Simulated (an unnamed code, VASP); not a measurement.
## H13C10 (amorphous poly(phenylene vinylene) with methane at 250 K): VASP beside the unnamed code

Wanted: the spread between two codes on one cell, functional and k mesh. Of the first pair: The structure shown is the start of the unnamed-code relaxation below; VASP solves that cell, so the two are compared at the walk's first step.

Main program and level: unnamed code; plane waves, with VASP 6.6.1 beside it; LDA.

## 1. Starting point

The cell holds 138 atoms: 60 C and 78 H. Its edges and angles: a = 10.222 Å, b = 10.489 Å, c = 11.436 Å, α = 91.3°, β = 93.0°, γ = 87.4°. As first built, before any earlier steps moved the atoms or strained the cell (in the runner's words): 3 poly(phenylene vinylene) chains of 2 units, 6 methane placed at random, at 0.92 g/cm^3; overlaps pushed apart, then 20 ps at 800 K with MMFF94 bonds, angles, torsions, charges and radii (Halgren, J. Comput. Chem. 17, 490 (1996)) in harmonic and 12-6 forms; charges of ions scaled by 0.8. Snapshot after 30 ps at 250 K and fixed volume.

## 2. The unnamed code: relaxation, LDA

The unnamed code runs on its default PAW (the set named soft_2) files.

The two programs are compared at the cell with which this relaxation starts, whose forces are those of its first step.

The input, input.yaml:

```yaml
crystal:
  lattice:
    - [10.21509, 0.23494, -0.27892]
    - [0.23729, 10.48599, -0.11705]
    - [-0.28171, -0.11705, 11.432]
  atoms:
    - { symbol: C, position: [0.95067, 0.46452, 0.91772] }
    - { symbol: C, position: [0.96804, 0.4236, 0.04098] }
    - { symbol: C, position: [0.00182, 0.50803, 0.13214] }
    - { symbol: C, position: [0.02567, 0.46724, 0.2458] }
    - { symbol: C, position: [0.01583, 0.3389, 0.27293] }
    - { symbol: C, position: [0.9762, 0.25548, 0.18199] }
    - { symbol: C, position: [0.954, 0.29655, 0.06892] }
    - { symbol: C, position: [0.0453, 0.28808, 0.38771] }
    - { symbol: C, position: [0.11681, 0.34282, 0.47572] }
    - { symbol: C, position: [0.14234, 0.2912, 0.59086] }
    - { symbol: C, position: [0.24047, 0.34145, 0.66706] }
    - { symbol: C, position: [0.26375, 0.29764, 0.77932] }
    - { symbol: C, position: [0.18927, 0.20106, 0.82115] }
    - { symbol: C, position: [0.09253, 0.14975, 0.74447] }
    - { symbol: C, position: [0.06902, 0.19368, 0.6325] }
    - { symbol: C, position: [0.20434, 0.15364, 0.93906] }
    - { symbol: C, position: [0.28083, 0.19836, 0.02814] }
    - { symbol: C, position: [0.27845, 0.15257, 0.14873] }
    - { symbol: H, position: [0.02541, 0.41438, 0.86385] }
    - { symbol: H, position: [0.85266, 0.44094, 0.87824] }
    - { symbol: H, position: [0.96096, 0.56807, 0.90977] }
    - { symbol: H, position: [0.01016, 0.60952, 0.11353] }
    - { symbol: H, position: [0.05173, 0.5373, 0.31499] }
    - { symbol: H, position: [0.96757, 0.15442, 0.20212] }
    - { symbol: H, position: [0.9272, 0.22837, 0.99846] }
    - { symbol: H, position: [0.00901, 0.1924, 0.40049] }
    - { symbol: H, position: [0.16102, 0.43449, 0.46075] }
    - { symbol: H, position: [0.2995, 0.41832, 0.6368] }
    - { symbol: H, position: [0.341, 0.34048, 0.83634] }
    - { symbol: H, position: [0.03247, 0.07436, 0.77576] }
[... 102 atom lines left out ...]
    - { symbol: H, position: [0.18856, 0.5812, 0.86205] }
    - { symbol: C, position: [0.37724, 0.43283, 0.31419] }
    - { symbol: H, position: [0.44197, 0.38894, 0.24869] }
    - { symbol: H, position: [0.36453, 0.36538, 0.38455] }
    - { symbol: H, position: [0.27979, 0.45695, 0.27126] }
    - { symbol: H, position: [0.42174, 0.51973, 0.35087] }
kpoints:
  mp_grid: { grid: [1, 1, 1] }
hamiltonian:
  xc: lda
scf:
  occupations: { method: gaussian, width: 0.05 }
output:
  forces: true
  eigenvalues: true
  stress: true
relax:
  f_tol: 0.05
  max_steps: 70
```

Launch:

```
> dft run input.yaml --threads 4 --pin off --max-ram 8192MiB --backend cpu --events-out ev --progress --plain --runs-dir out
```

Numbers of over 12 decimals in the logs are rounded to 6 here.

Log:

```text
Warning: output.stress: scf.convergence.dr2_threshold = 1e-7 eV (the SCF's general default) is looser than the 1.08e-8 eV advised for a printed stress (1e-10 eV for each atom of the cell: 138, of which 108 are counted). What an SCF threshold leaves in a stress goes as its square root, and in the free energy as the threshold itself, and one threshold admits the most on a small cell: [figures from the program's tests c [...]
Engine: dft, x86_64-unknown-linux-gnu
Pseudopotentials: kind: paw
Pseudopotential: C, paw, valence charge 4, recommended cutoff 420 eV (normal), C.paw
Pseudopotential: H, paw, valence charge 1, recommended cutoff 420 eV (normal), H.paw
Functional definition: SPW92
  exchange = slater_x
  correlation = pw_c
Crystal: 138 atoms, lattice volume = 1222.957 Å³
Basis set: ecut = 420 eV, 23883 PW (Γ)
Bands: 297, of which v1, the nominal top of the filled ones, is band 159 counted from 1 (158 counted from 0)
Symmetry: 1 space group operations
Space group: P1 (ITA 1), of the structure as read, at distance tolerance 1.1e-4 Å
k-points: 1
Non-local potential: C, projectors of the file, l = 0: 2, l = 1: 2, l = 2: 1
Non-local potential: H, projectors of the file, l = 0: 2, l = 1: 1
PAW form: soft (Blöchl's): semilocal exchange-correlation on the pseudo side does not see the compensation charge
PAW frozen core: C, regenerated for the run's functional, and the local potential with it (the file was generated under x = pbe(κ = 0.804, μ = 0.219515), c = pbe(β = 0.066725))
PAW one-centre angular grid: C, 110 points (default); XC on 64 Gauss nodes
PAW one-centre angular grid: H, 110 points (default); XC on 64 Gauss nodes
Initial density: superposition of atomic densities (neutral atoms: chi_scale 0, normalization atom), corrected by the library's trained network
Initial wavefunctions: pseudopotential atomic-orbital guess
Functional: x = slater, c = lda
SCF iter   1: F=—  HF=-15799.925372 eV  |F-HF|=—  |Δ(HF+E_count)|=         —  Δρ=8.99e-3  dr2=7.22e-1  ethr=1.77e-3  ⟨swp⟩=5.0  Hψ=1206  notcnv=0  defer=117
preconditioner: auto → Resta (q_TF=auto, 2.180 Å⁻¹)  ε∞=2.6  [insulator: Δε(μ)=2.238 eV  Ē_g=15.032 eV  σ=0.050 eV  W_gap=1.00  n_scr=212 (ndim 8)  ℏωp=18.9 eV  f_vac=0.106  D(μ)=0.00/eV (n_scr^D=0)  ε∞_Penn≈2.6]
SCF iter   2: F=—  HF=-15799.720276 eV  |F-HF|=—  |Δ(HF+E_count)|=   2.05e-1  Δρ=4.10e-3  dr2=1.37e-1  ethr=2.27e-4  ⟨swp⟩=3.0  Hψ=475  notcnv=0  defer=131
SCF iter   3: F=—  HF=-15799.677741 eV  |F-HF|=—  |Δ(HF+E_count)|=   4.25e-2  Δρ=1.03e-3  dr2=1.76e-2  ethr=4.30e-5  ⟨swp⟩=2.0  Hψ=273  notcnv=0  defer=131
SCF iter   4: F=—  HF=-15799.675334 eV  |F-HF|=—  |Δ(HF+E_count)|=   2.41e-3  Δρ=3.10e-4  dr2=1.59e-3  ethr=5.53e-6  ⟨swp⟩=2.0  Hψ=446  notcnv=0  defer=134
SCF iter   5: F=—  HF=-15799.675328 eV  |F-HF|=—  |Δ(HF+E_count)|=   5.95e-6  Δρ=1.28e-4  dr2=2.43e-4  ethr=4.99e-7  ⟨swp⟩=2.0  Hψ=316  notcnv=0  defer=134
SCF iter   6: F=-15799.675338 eV  HF=-15799.675346 eV  |F-HF|=7.61e-6  |Δ(HF+E_count)|=   1.76e-5  Δρ=4.68e-5  dr2=3.68e-5  ethr=1.97e-8  ⟨swp⟩=15.0  Hψ=2130  notcnv=0
SCF 1 converged in 6 iterations: F = -15799.675338 eV  dr2 = 3.68e-5
  greatest PAW one-centre occupation: 0.674 electrons in one spin orbital (limit 2), on the C atom at site 47 (counted from 0), in its partial waves of l = 0
relax step   1: F+E_penalty+E_count = -15799.67533817 eV  Δ(F+E_penalty+E_count) = +0.000e0 eV  max|allowed force component| = 3.341e-1 eV/Å  Δτ_max = 0.0000 Å  (6 SCF iters, dr2 threshold 6.25e-5 eV, accepted)
Initial density: handed on by an earlier stage of this run
Initial wavefunctions: those handed on with the density
iter 1 solved again at ethr=6.16e-5 eV; its pass at ethr=3.10e-3 eV (dr2=1.96e-1 eV) is discarded
SCF iter   1: F=—  HF=-15799.780556 eV  |F-HF|=—  |Δ(HF+E_count)|=         —  Δρ=5.53e-3  dr2=2.00e-1  ethr=6.16e-5  ⟨swp⟩=1.0  Hψ=828  notcnv=0  defer=134
[...]
- { symbol: H, position: [0.989585, 0.153543, 0.574922] }
    - { symbol: H, position: [0.138875, 0.075429, 0.955491] }
    - { symbol: H, position: [0.340519, 0.279414, 0.011816] }
    - { symbol: H, position: [0.374500, 0.128578, 0.185676] }
    - { symbol: H, position: [0.235356, 0.230128, 0.204829] }
    - { symbol: H, position: [0.214037, 0.070630, 0.152646] }
    - { symbol: C, position: [0.560615, 0.886645, 0.00499353] }
    - { symbol: C, position: [0.580060, 0.827820, 0.121583] }
    - { symbol: C, position: [0.681940, 0.738218, 0.146855] }
    - { symbol: C, position: [0.692245, 0.675776, 0.252275] }
    - { symbol: C, position: [0.603420, 0.704129, 0.338995] }
    - { symbol: C, position: [0.503453, 0.796222, 0.314629] }
    - { symbol: C, position: [0.491551, 0.855612, 0.208002] }
    - { symbol: C, position: [0.613041, 0.637280, 0.448248] }
    - { symbol: C, position: [0.567616, 0.681555, 0.550362] }
    - { symbol: C, position: [0.572904, 0.608144, 0.655758] }
    - { symbol: C, position: [0.591041, 0.667438, 0.765610] }
    - { symbol: C, position: [0.604007, 0.596328, 0.865865] }
    - { symbol: C, position: [0.596760, 0.463755, 0.862124] }
    - { symbol: C, position: [0.573530, 0.405238, 0.752425] }
    - { symbol: C, position: [0.562706, 0.475359, 0.651835] }
    - { symbol: C, position: [0.614430, 0.395076, 0.970541] }
    - { symbol: C, position: [0.604174, 0.269967, 0.986317] }
    - { symbol: C, position: [0.627112, 0.208632, 0.100678] }
    - { symbol: H, position: [0.510329, 0.981757, 0.00993852] }
    - { symbol: H, position: [0.653623, 0.895353, 0.961796] }
    - { symbol: H, position: [0.498048, 0.827830, 0.945307] }
    - { symbol: H, position: [0.755686, 0.717079, 0.082006] }
    - { symbol: H, position: [0.772636, 0.604483, 0.268930] }
    - { symbol: H, position: [0.431152, 0.818816, 0.380360] }
    - { symbol: H, position: [0.408981, 0.923927, 0.189566] }
    - { symbol: H, position: [0.664457, 0.542933, 0.446659] }
    - { symbol: H, position: [0.529836, 0.781325, 0.557347] }
    - { symbol: H, position: [0.599087, 0.771233, 0.771015] }
    - { symbol: H, position: [0.620305, 0.643636, 0.951464] }
    - { symbol: H, position: [0.562545, 0.301853, 0.746136] }
    - { symbol: H, position: [0.544129, 0.427459, 0.566831] }
    - { symbol: H, position: [0.640140, 0.454606, 0.048120] }
    - { symbol: H, position: [0.577370, 0.207452, 0.911098] }
    - { symbol: H, position: [0.541967, 0.155111, 0.124075] }
    - { symbol: H, position: [0.710373, 0.137281, 0.100233] }
    - { symbol: H, position: [0.649501, 0.278672, 0.171275] }
    - { symbol: C, position: [0.178612, 0.775276, 0.509718] }
    - { symbol: C, position: [0.114937, 0.813481, 0.395466] }
    - { symbol: C, position: [0.0026434, 0.893469, 0.389358] }
    - { symbol: C, position: [0.944489, 0.929496, 0.282647] }
    - { symbol: C, position: [0.997046, 0.888033, 0.177332] }
    - { symbol: C, position: [0.111268, 0.809454, 0.183839] }
[...]
- { symbol: C, position: [0.554781, 0.083196, 0.528462] }
    - { symbol: C, position: [0.470898, 0.104155, 0.421701] }
[...]
- { symbol: C, position: [0.916850, 0.549011, 0.601109] }
[...]
- { symbol: C, position: [0.352360, 0.591214, 0.065868] }
[...]
- { symbol: C, position: [0.383345, 0.949245, 0.737243] }
[...]
- { symbol: C, position: [0.723009, 0.310996, 0.399840] }
[...]
- { symbol: C, position: [0.217856, 0.644725, 0.792973] }
    - { symbol: H, position: [0.203660, 0.746019, 0.818408] }
    - { symbol: H, position: [0.322344, 0.623682, 0.778668] }
    - { symbol: H, position: [0.158942, 0.624961, 0.712031] }
    - { symbol: H, position: [0.187508, 0.583787, 0.862683] }
    - { symbol: C, position: [0.376611, 0.435419, 0.315161] }
    - { symbol: H, position: [0.440116, 0.389566, 0.250085] }
    - { symbol: H, position: [0.364490, 0.369695, 0.387123] }
    - { symbol: H, position: [0.279849, 0.458878, 0.272443] }
    - { symbol: H, position: [0.421393, 0.522830, 0.349809] }
```

Run time: 17 s. Hardware: 4 threads of AMD EPYC 9R45 (Zen 5), shared host; peak memory 1.3 GiB.

In the SCF lines HF is the Harris–Foulkes energy and dr2 the Hartree energy of the density residual, in eV; the loop may stop once dr2 is under the threshold and the program's other checks hold. Hψ counts applications of the Hamiltonian.

## 3. VASP: single point, LDA, start cell, pair 1

The same cell, functional (in two slightly different forms), mesh and smearing now go to VASP, with its own data sets.

Lines of VASP's logs that name or quote its potential files are left out.

The input, INCAR:

```
SYSTEM = H13C10
PREC = Accurate
ENCUT = 520
EDIFF = 1E-06
NELM = 120
ISMEAR = 0
SIGMA = 0.05
LREAL = Auto
ALGO = Normal
GGA = CA
NBANDS = 255
LORBIT = 11
LWAVE = .FALSE.
LCHARG = .FALSE.
ISIF = 2
LASPH = .TRUE.
GGA_COMPAT = .FALSE.
EFERMI = MIDGAP
```

The input, POSCAR:

```
H13C10
1.0
   10.2150900000      0.2349400000     -0.2789200000
    0.2372900000     10.4859900000     -0.1170500000
   -0.2817100000     -0.1170500000     11.4320000000
C H
60 78
Direct
    0.9506723464      0.4645214941      0.9177163901
    0.9680412568      0.4235999794      0.0409804448
    0.0018183822      0.5080340787      0.1321442068
    0.0256652442      0.4672368292      0.2457967653
    0.0158265946      0.3389025394      0.2729341232
    0.9761974782      0.2554793434      0.1819878287
    0.9539952085      0.2965514478      0.0689205468
    0.0453017454      0.2880832237      0.3877060623
    0.1168140540      0.3428229961      0.4757180902
    0.1423435120      0.2911997562      0.5908578887
    0.2404671951      0.3414540826      0.6670607339
    0.2637485885      0.2976404221      0.7793215157
    0.1892706570      0.2010633959      0.8211534152
    0.0925286832      0.1497522952      0.7444661132
    0.0690177906      0.1936792698      0.6324983031
    0.2043433332      0.1536439589      0.9390639842
    0.2808254150      0.1983614468      0.0281355871
    0.2784503595      0.1525740686      0.1487337447
    0.5562987416      0.8867419176      0.0048159540
    0.5766325017      0.8278121124      0.1213461988
    0.6800796130      0.7386966285      0.1464618830
    0.6910933032      0.6763137719      0.2519001287
    0.6015539225      0.7044008725      0.3389114365
    0.5000799655      0.7960091346      0.3146741754
    0.4872857622      0.8550792704      0.2079076954
    0.6118060806      0.6377205134      0.4482584096
    0.5654424466      0.6814883844      0.5504095016
    0.5714943692      0.6080875875      0.6558500579
    0.5883321753      0.6677102637      0.7657061841
    0.6016260974      0.5969047556      0.8661540634
[... 102 atom lines left out ...]
    0.1558482196      0.6261025620      0.7126884614
    0.1885576448      0.5812043384      0.8620471017
    0.4419703962      0.3889353686      0.2486878296
    0.3645322582      0.3653797148      0.3845471512
    0.2797905394      0.4569541648      0.2712583679
    0.4217405142      0.5197302140      0.3508717885
```

The input, KPOINTS:

```
Automatic mesh
0
Gamma
1 1 1
0 0 0
```

PAW data sets: C and H (LDA family, release 64).

Launch:

```
> export OMP_NUM_THREADS=3
> mpirun -np 1 vasp_gam
```

Log:

```text
[banner, memory and clock lines left out]
running    1 mpi-ranks, on    1 nodes
[...]
Offloading initialized ...    1 GPUs detected
[...]
LDA part: xc-table for (Slater(with rela. corr.)+CA(PZ))
 , standard interpolation
 POSCAR, INCAR and KPOINTS ok, starting setup
[...]
entering main loop
       N       E                     dE             d eps       ncg     rms          rms(c)
DAV:   1     0.181984070690E+04    0.18198E+04   -0.16256E+05   510   0.116E+03
DAV:   2    -0.740317484589E+03   -0.25602E+04   -0.24081E+04   629   0.267E+02
DAV:   3    -0.968357041572E+03   -0.22804E+03   -0.22565E+03   644   0.792E+01
DAV:   4    -0.974120108807E+03   -0.57631E+01   -0.57450E+01   644   0.145E+01
[...]
DAV:  15    -0.881328705150E+03    0.41234E-05   -0.22430E-05   620   0.122E-02    0.636E-03
DAV:  16    -0.881328702991E+03    0.21596E-05   -0.47623E-06   636   0.795E-03    0.396E-03
DAV:  17    -0.881328702346E+03    0.64481E-06   -0.26951E-06   580   0.571E-03
   1 F= -.88132870E+03 E0= -.88132870E+03  d E =0.000000E+00
```

Hardware: 1 × NVIDIA H100 80GB HBM3 (shared with other runs) with 1 MPI rank × 3 threads of AMD EPYC 7R13 (Zen 3), shared host.

From OUTCAR (step 3):

```text
  FREE ENERGIE OF THE ION-ELECTRON SYSTEM (eV)
  ---------------------------------------------------
  free  energy   TOTEN  =      -881.3287023460 eV

  energy  without entropy=     -881.3287023460  energy(sigma->0) =     -881.32870235
```

The run ends at a pressure of -0.64 GPa, with forces up to 0.29 eV/Å.

(Continued in part 2 of 2.)

[Lines on the potential files, build, host, timing and source positions are cut from VASP's logs without a mark.]

[Logs are printed without paths, hosts, clocks, repeated set-up lines and the standing remarks that a program may print on its own settings, such as how far it seeks lower states.]

[Hosts, paths, dates, database ids (printed as entryN), source tags and the programs' standing remarks are cut or masked in the printed files.]

[VASP runs that did not converge can be left out without a line of their own.]

[The MMFF94 radii named for the starting cell were scaled by 0.96; in molecules described by MMFF94, hydrogen bound to N, O or S took a small fixed 12-6 site in their place.]
